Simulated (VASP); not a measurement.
# ZnGa3 (Pm-3m) in VASP: notebook

Runs on ZnGa3. Level: r2SCAN. Tasks: single point.

Everything below comes from runs of VASP 6.6.1. Logs are shortened: lines on timing, memory, paths and dates and some standing lists are left out, and cuts for length are marked.

### 1 The cell of the first run

It takes space group Pm-3m (No. 221, cubic). The conventional cell has a = 4.071 Å, b = 4.071 Å, c = 4.071 Å, α = 90.00°, β = 90.00°, γ = 90.00°. Within 3.8 Å of Zn (site symmetry m-3m) lie 12 Ga at 2.88 Å. Within 3.8 Å of Ga (site symmetry 4/mmm) lie 4 Zn at 2.88 Å and 8 Ga at 2.88 Å.

### 2 Single point, r2SCAN

Contents of POSCAR:

```
ZnGa3
1.0
    4.0708620000      0.0000000000      0.0000000000
    0.0000000000      4.0708620000      0.0000000000
    0.0000000000      0.0000000000      4.0708620000
Zn Ga
1 3
Direct
    0.0000000000      0.0000000000      0.0000000000
    0.0000000000      0.5000000000      0.5000000000
    0.5000000000      0.0000000000      0.5000000000
    0.5000000000      0.5000000000      0.0000000000
```

Contents of INCAR.step1:

```
PREC = Accurate ; ENCUT = 520
ISMEAR = -1 ; SIGMA = 0.1
LREAL = False ; LASPH = True
NELM = 80 ; NBANDS = 34
GGA = PE ; ALGO = Normal
EDIFF = 1E-4 ; LWAVE = True
LCHARG = False
```

Contents of INCAR.step2:

```
PREC = Accurate ; ENCUT = 520
EDIFF = 1E-6 ; ISMEAR = -1
SIGMA = 0.1 ; LREAL = False
LASPH = True ; NELM = 80
ALGO = Normal ; ISIF = 2
LWAVE = False ; LCHARG = False
METAGGA = R2SCAN ; LMIXTAU = True
NBANDS = 34 ; ISTART = 1
```

Contents of KPOINTS:

```
Automatic mesh
0
Gamma
  10 10 10
```

Potentials or basis: VASP PAW PBE potentials, release 64 (Zn, Ga_d).

Launch:

```
> cat potpaw_PBE.64/Zn/POTCAR potpaw_PBE.64/Ga_d/POTCAR > POTCAR
> cp INCAR.step1 INCAR
> mpirun -np 1 vasp_std > vasp.out
> cp INCAR.step2 INCAR
> mpirun -np 1 vasp_std > vasp.out
```

OUTCAR:

```text
PREC = Accurate
   ENCUT = 520
   EDIFF = 1E-6
   ISMEAR = -1
   LREAL = False
   LASPH = True
   NELM = 80
   ISIF = 2
   METAGGA = R2SCAN
   ISTART = 1

 ion  position               nearest neighbor table
   1  0.000  0.000  0.000-   2 2.88   3 2.88   4 2.88   2 2.88   3 2.88   2 2.88   4 2.88   2 2.88
                             3 2.88   4 2.88   3 2.88   4 2.88
   2  0.000  0.500  0.500-   1 2.88   3 2.88   4 2.88   1 2.88   4 2.88   1 2.88   3 2.88   1 2.88
                             3 2.88   4 2.88   4 2.88   3 2.88
   3  0.500  0.000  0.500-   1 2.88   2 2.88   4 2.88   1 2.88   4 2.88   2 2.88   4 2.88   4 2.88
                             1 2.88   2 2.88   1 2.88   2 2.88
   4  0.500  0.500  0.000-   1 2.88   2 2.88   3 2.88   2 2.88   3 2.88   1 2.88   3 2.88   3 2.88
                             1 2.88   2 2.88   2 2.88   1 2.88

  LATTYP: Found a simple cubic cell.
 ALAT       =     4.0708620000

  Lattice vectors:

 A1 = (   4.0708620000,   0.0000000000,   0.0000000000)
 A2 = (   0.0000000000,   4.0708620000,   0.0000000000)
 A3 = (   0.0000000000,   0.0000000000,   4.0708620000)

Analysis of symmetry for initial positions (statically):
=====================================================================
 Subroutine PRICEL returns:
 Original cell was already a primitive cell.

 Routine SETGRP: Setting up the symmetry group for a
 simple cubic supercell.

 Subroutine GETGRP returns: Found 48 space group operations
 (whereof 48 operations were pure point group operations)
 out of a pool of 48 trial point group operations.

The static configuration has the point symmetry O_h .

Analysis of symmetry for dynamics (positions and initial velocities):
=====================================================================
 Subroutine PRICEL returns:
 Original cell was already a primitive cell.

 Routine SETGRP: Setting up the symmetry group for a
 simple cubic supercell.

 Subroutine GETGRP returns: Found 48 space group operations
 (whereof 48 operations were pure point group operations)
 out of a pool of 48 trial point group operations.

The dynamic configuration has the point symmetry O_h .

 Subroutine INISYM returns: Found 48 space group operations
 (whereof 48 operations are pure point group operations),
 and found     1 'primitive' translations

----------------------------------------------------------------------------------------

                                     Primitive cell

  volume of cell :      67.4620

  direct lattice vectors                    reciprocal lattice vectors
     4.070862000  0.000000000  0.000000000     0.245648219  0.000000000  0.000000000
     0.000000000  4.070862000  0.000000000     0.000000000  0.245648219  0.000000000
     0.000000000  0.000000000  4.070862000     0.000000000  0.000000000  0.245648219

  length of vectors
     4.070862000  4.070862000  4.070862000     0.245648219  0.245648219  0.245648219

  position of ions in fractional coordinates (direct lattice)
     0.000000000  0.000000000  0.000000000
     0.000000000  0.500000000  0.500000000
     0.500000000  0.000000000  0.500000000
     0.500000000  0.500000000  0.000000000

  ion indices of the primitive-cell ions
   primitive index   ion index
                 1           1
                 2           2
                 3           3
                 4           4

----------------------------------------------------------------------------------------

 KPOINTS: Automatic mesh

Automatic generation of k-mesh.
 Grid dimensions read from file:
 generate k-points for:   10   10   10

 Generating k-lattice:

  Cartesian coordinates                     Fractional coordinates (reciprocal lattice)
     0.024564822  0.000000000  0.000000000     0.100000000  0.000000000  0.000000000
     0.000000000  0.024564822  0.000000000     0.000000000  0.100000000  0.000000000
     0.000000000  0.000000000  0.024564822     0.000000000  0.000000000  0.100000000

  Length of vectors
     0.024564822  0.024564822  0.024564822

  Shift w.r.t. Gamma in fractional coordinates (k-lattice)
     0.000000000  0.000000000  0.000000000

 Subroutine IBZKPT returns following result:
 ===========================================

 Found     56 irreducible k-points:

 Following reciprocal coordinates:
            Coordinates               Weight
  0.000000  0.000000  0.000000      1.000000
  0.100000  0.000000  0.000000      6.000000
  0.200000  0.000000  0.000000      6.000000
  0.300000  0.000000  0.000000      6.000000
  0.400000  0.000000  0.000000      6.000000
  0.500000  0.000000  0.000000      3.000000
[... 16 lines left out ...]
  0.200000  0.100000  0.100000     24.000000
  0.300000  0.100000  0.100000     24.000000
 [... further k-points ...]
   k-points           NKPTS =     56   k-points in BZ     NKDIM =     56   number of bands    NBANDS=     34
   number of dos      NEDOS =    301   number of ions     NIONS =      4
   total plane-waves  NPLWV =  27000
   dimension x,y,z NGX =    30 NGY =   30 NGZ =   30
   dimension x,y,z NGXF=    60 NGYF=   60 NGZF=   60
   ions per type =               1   3
   NGX,Y,Z   is equivalent  to a cutoff of  12.25, 12.25, 12.25 a.u.
   NGXF,Y,Z  is equivalent  to a cutoff of  24.50, 24.50, 24.50 a.u.
 SYSTEM =  unknown system
   PREC   = accura    normal or accurate (medium, high low for compatibility)
   ISTART =      1    job   : 0-new  1-cont  2-samecut
   ICHARG =      0    charge: 1-file 2-atom 10-const
   ISPIN  =      1    spin polarized calculation?
   LNONCOLLINEAR =      F non collinear calculations
   LSORBIT =      F    spin-orbit coupling
   LASPH  =      T    aspherical Exc in radial PAW
   ENCUT  =  520.0 eV  38.22 Ry    6.18 a.u.   7.57  7.57  7.57*2*pi/ulx,y,z
   NELM   =     80;   NELMIN=  2; NELMDL=  0     # of ELM steps
   EDIFF  = 0.1E-05   stopping-criterion for ELM
   LREAL  =      F    real-space projection
   EDIFFG = 0.1E-04   stopping-criterion for IOM
   NSW    =      0    number of steps for IOM
   IBRION =     -1    ionic relax: 0-MD 1-quasi-New 2-CG
   NFREE  =      0    steps in history (QN), initial steepest desc. (CG)
   ISIF   =      2    stress and relaxation
   ISYM   =      2    0-nonsym 1-usesym 2-fastsym
   POTIM  = 0.5000    time-step for ionic-motion
   TEBEG  =    0.0;   TEEND  =   0.0 temperature during run
   PSTRESS=    0.0 pullay stress
   NELECT =      51.0000    total number of electrons
   NUPDOWN=      -1.0000    fix difference up-down
   EMIN   =  10.00;   EMAX   =-10.00  energy-range for DOS
   EFERMI =   0.00;   METHOD = LEGACY
   ISMEAR =    -1;   SIGMA  =   0.10  broadening in eV -4-tet -1-fermi 0-gaus
   EFERMI_NEDOS =   21; number of points for ismear=-14 and -15
   IALGO  =     38    algorithm
   IMIX   =      4    mixing-type and parameters
     AMIX     =   0.40;   BMIX     =  1.00
     AMIX_MAG =   1.60;   BMIX_MAG =  1.00
  volume/ion in A,a.u.               =      16.87       113.81
  Fermi-wavevector in a.u.,A,eV,Ry     =   1.491346  2.818236 30.260906  2.224114
  Thomas-Fermi vector in A             =   2.604013
   LORBIT       =      0    0 simple, 1 ext, 2 COOP (PROOUT), +10 PAW based schemes
   METAGGA = R2SCAN    functional components
   LHFCALC =     F    Hartree Fock is set to
   AEXX    =    0.0000 exact exchange contribution
   IVDW    =     0    specifies the selected vdW correction
   LEPSILON=     F    determine dielectric tensor
   LRPA    =     F    only Hartree local field effects (RPA)
 non-spin polarized calculation
  energy-cutoff  :      520.00
  volume of cell :       67.46
 maximum number of plane-waves:      1856
   NGX = 15   NGY = 15   NGZ = 15

 number of electron      51.0000084 magnetization

 Free energy of the ion-electron system (eV)
  ---------------------------------------------------
  ext. energy  EPLUGINS =         0.00000000
  ---------------------------------------------------
  free energy    TOTEN  =       -42.73248742 eV

  energy without entropy =      -42.68751814  energy(sigma->0) =      -42.71000278

 E-fermi :   5.5846     XC(G=0): -12.6406

 val. band max:        5.5797980338   @ k =   0.5000   0.3000   0.3000
 cond. band min:       5.5941936262   @ k =   0.4000   0.3000   0.0000
 fundamental gap:      0.0143955924
 Fermi energy:         5.5845793877

 k-point     1 :       0.0000    0.0000    0.0000
  band No.  band energies     occupation
      1     -10.2285      2.00000
      2     -10.2084      2.00000
      3     -10.2084      2.00000
      4     -10.2084      2.00000
      5     -10.0828      2.00000
      6     -10.0828      2.00000
[... 26 lines left out ...]
     33      12.1923      0.00000
     34      15.1515      0.00000

 k-point     2 :       0.1000    0.0000    0.0000
  band No.  band energies     occupation
      1     -10.2193      2.00000
      2     -10.2057      2.00000
      3     -10.1987      2.00000
      4     -10.1987      2.00000
      5     -10.0805      2.00000
      6     -10.0748      2.00000
[... 26 lines left out ...]
     33      11.9888      0.00000
     34      15.2280      0.00000

 k-point     3 :       0.2000    0.0000    0.0000
  band No.  band energies     occupation
      1     -10.1985      2.00000
      2     -10.1933      2.00000
      3     -10.1703      2.00000
      4     -10.1703      2.00000
      5     -10.0739      2.00000
      6     -10.0520      2.00000
[... 26 lines left out ...]
     33      12.2042      0.00000
     34      15.4575      0.00000

 k-point     4 :       0.3000    0.0000    0.0000
  band No.  band energies     occupation
      1     -10.1889      2.00000
      2     -10.1567      2.00000
      3     -10.1255      2.00000
      4     -10.1255      2.00000
      5     -10.0642      2.00000
      6     -10.0190      2.00000
[... 26 lines left out ...]
     33      12.7232      0.00000
     34      15.8382      0.00000

 k-point     5 :       0.4000    0.0000    0.0000
  band No.  band energies     occupation
      1     -10.1807      2.00000
      2     -10.1221      2.00000
      3     -10.0696      2.00000
      4     -10.0696      2.00000
      5     -10.0505      2.00000
      6      -9.9846      2.00000
[... 621 lines left out ...]
 k-point    22 :       0.1000    0.1000    0.1000
  band No.  band energies     occupation
      1     -10.2069      2.00000
      2     -10.1893      2.00000
      3     -10.1839      2.00000
      4     -10.1839      2.00000
      5     -10.0668      2.00000
      6     -10.0668      2.00000
[... 26 lines left out ...]
     33      12.3181      0.00000
     34      15.7746      0.00000

 k-point    23 :       0.2000    0.1000    0.1000
  band No.  band energies     occupation
      1     -10.1927      2.00000
      2     -10.1741      2.00000
      3     -10.1595      2.00000
      4     -10.1558      2.00000
      5     -10.0601      2.00000
      6     -10.0431      2.00000
[... 26 lines left out ...]
     33      12.4703      0.00000
     34      15.8047      0.00000

 k-point    24 :       0.3000    0.1000    0.1000
  band No.  band energies     occupation
      1     -10.1775      2.00000
      2     -10.1475      2.00000
      3     -10.1202      2.00000
      4     -10.1127      2.00000
      5     -10.0509      2.00000
      6     -10.0096      2.00000
[... 26 lines left out ...]
     33      12.9450      0.00000
     34      14.4151      0.00000

 [... further k-points ...]

------------------------ aborting loop because EDIFF is reached ----------------------------------------

  FORCE on cell =-STRESS in cart. coord.  units (eV):
  Direction    XX          YY          ZZ          XY          YZ          ZX
  --------------------------------------------------------------------------------------
  -------------------------------------------------------------------------------------
  Total        0.0172301      0.0172301      0.0172301      0.0000000      0.0000000      0.0000000
  in kB        0.4092040      0.4092040      0.4092040      0.0000000      0.0000000      0.0000000
  external PRESSURE =       0.4092040 kB  Pullay stress =       0.0000000 kB

 VOLUME and BASIS-vectors are now :
 -----------------------------------------------------------------------------
  energy-cutoff  :      520.00
  volume of cell :       67.46
      direct lattice vectors                 reciprocal lattice vectors
     4.070862000  0.000000000  0.000000000     0.245648219  0.000000000  0.000000000
     0.000000000  4.070862000  0.000000000     0.000000000  0.245648219  0.000000000
     0.000000000  0.000000000  4.070862000     0.000000000  0.000000000  0.245648219

 POSITION                                       TOTAL-FORCE (eV/Angst)
 -----------------------------------------------------------------------------------
      0.00000      0.00000      0.00000         0.000000      0.000000      0.000000
      0.00000      2.03543      2.03543         0.000000      0.000000      0.000000
      2.03543      0.00000      2.03543         0.000000      0.000000      0.000000
      2.03543      2.03543      0.00000         0.000000      0.000000      0.000000
 -----------------------------------------------------------------------------------
    total drift:                                0.000000      0.000000     -0.000000

  FREE ENERGIE OF THE ION-ELECTRON SYSTEM (eV)
  ---------------------------------------------------
  free  energy   TOTEN  =       -42.7324874180 eV

  energy  without entropy=      -42.6875181428  energy(sigma->0) =      -42.71000278
```

Wall time 2.6 min (1 thread of Intel Xeon 6975P-C (Granite Rapids), shared host); peak memory 0.24 GiB.

Results:

| Item | Value |
| --- | --- |
| Free energy | -42.7325 eV |
| Pressure | 0.0 GPa |
| Band gap on the k mesh | zero (an odd number of electrons rules out a gap without spin polarisation) |

Levels at points of the mesh, in eV from the Fermi level:
```csv
k point,band 21,band 22,band 23,band 24,band 25,band 26,band 27,band 28,band 29,band 30
"(0.00, 0.00, 0.00)",-7.73,-2.81,-2.81,-2.81,-1.75,-1.75,-0.22,5.66,5.66,5.66
"(0.50, 0.00, 0.00)",-7.73,-7.61,-0.89,-0.22,-0.22,0.31,0.31,0.74,2.03,2.03
"(0.50, 0.50, 0.00)",-7.31,-7.31,-6.63,-5.97,2.13,2.53,2.53,2.54,3.01,3.01
"(0.50, 0.50, 0.50)",-4.85,-4.78,-4.78,-4.78,-4.27,-4.27,-4.27,-2.86,11.47,11.47
```

Caveat: the PAW data sets were made with another functional, which shifts forces and pressure a little.

### 3 Single point, r2SCAN

This run uses another cell than the first one, of 17.20 Å³/atom.

Contents of POSCAR:

```
ZnGa3
1.0
    4.0978221367      0.0000000000      0.0000000000
    0.0000000000      4.0978221367      0.0000000000
    0.0000000000      0.0000000000      4.0978221367
Zn Ga
1 3
Direct
    0.0000000000      0.0000000000      0.0000000000
    0.0000000000      0.5000000000      0.5000000000
    0.5000000000      0.0000000000      0.5000000000
    0.5000000000      0.5000000000      0.0000000000
```

Contents of INCAR.step1:

```
  ALGO = Normal
  EDIFF = 1E-4
  ENCUT = 520
  GGA = PE
  ISMEAR = -1
  LASPH = True
  LCHARG = False
  LREAL = False
  LWAVE = True
  NBANDS = 34
  NELM = 80
  PREC = Accurate
  SIGMA = 0.1
```

Contents of INCAR.step2:

```
  ALGO = Normal
  EDIFF = 1E-6
  ENCUT = 520
  ISIF = 2
  ISMEAR = -1
  ISTART = 1
  LASPH = True
  LCHARG = True
  LELF = True
  LMIXTAU = True
  LREAL = False
  LVHAR = True
  LWAVE = False
  METAGGA = R2SCAN
  NBANDS = 34
  NELM = 80
  PREC = Accurate
  SIGMA = 0.1
```

Contents of KPOINTS:

```
k-points
0
Gamma
  10 10 10
```

Potentials or basis: VASP PAW PBE potentials, release 64 (Zn, Ga_d).

Launch:

```
> cat potpaw_PBE.64/Zn/POTCAR potpaw_PBE.64/Ga_d/POTCAR > POTCAR
> cp INCAR.step1 INCAR
> mpirun -np 1 vasp_std > vasp.out
> cp INCAR.step2 INCAR
> mpirun -np 1 vasp_std > vasp.out
```

Run time: 2.7 min. Hardware: 1 thread of Intel Xeon 6975P-C (Granite Rapids), shared host; peak memory 0.24 GiB.

It converged, with:

```
Free energy            : -42.7278 eV
Pressure               : -1.1 GPa
Band gap on the k mesh : zero (an odd number of electrons rules out a gap without spin polarisation)
```

Levels at points of the mesh, in eV from the Fermi level:
| k point | band 21 | band 22 | band 23 | band 24 | band 25 | band 26 | band 27 | band 28 | band 29 | band 30 |
| --- | --- | --- | --- | --- | --- | --- | --- | --- | --- | --- |
| (0.00, 0.00, 0.00) | -7.69 | -2.73 | -2.73 | -2.73 | -1.80 | -1.80 | -0.24 | 5.60 | 5.60 | 5.60 |
| (0.50, 0.00, 0.00) | -7.69 | -7.56 | -0.98 | -0.20 | -0.20 | 0.34 | 0.34 | 0.66 | 2.03 | 2.06 |
| (0.50, 0.50, 0.00) | -7.22 | -7.22 | -6.58 | -5.88 | 2.13 | 2.48 | 2.52 | 2.52 | 2.95 | 2.95 |
| (0.50, 0.50, 0.50) | -4.77 | -4.77 | -4.77 | -4.73 | -4.16 | -4.16 | -4.16 | -2.83 | 11.28 | 11.28 |

Caveat: the PAW data sets were made with another functional, which shifts forces and pressure a little.

The gap in the log of VASP goes by the Fermi energy; the results here count the filled bands.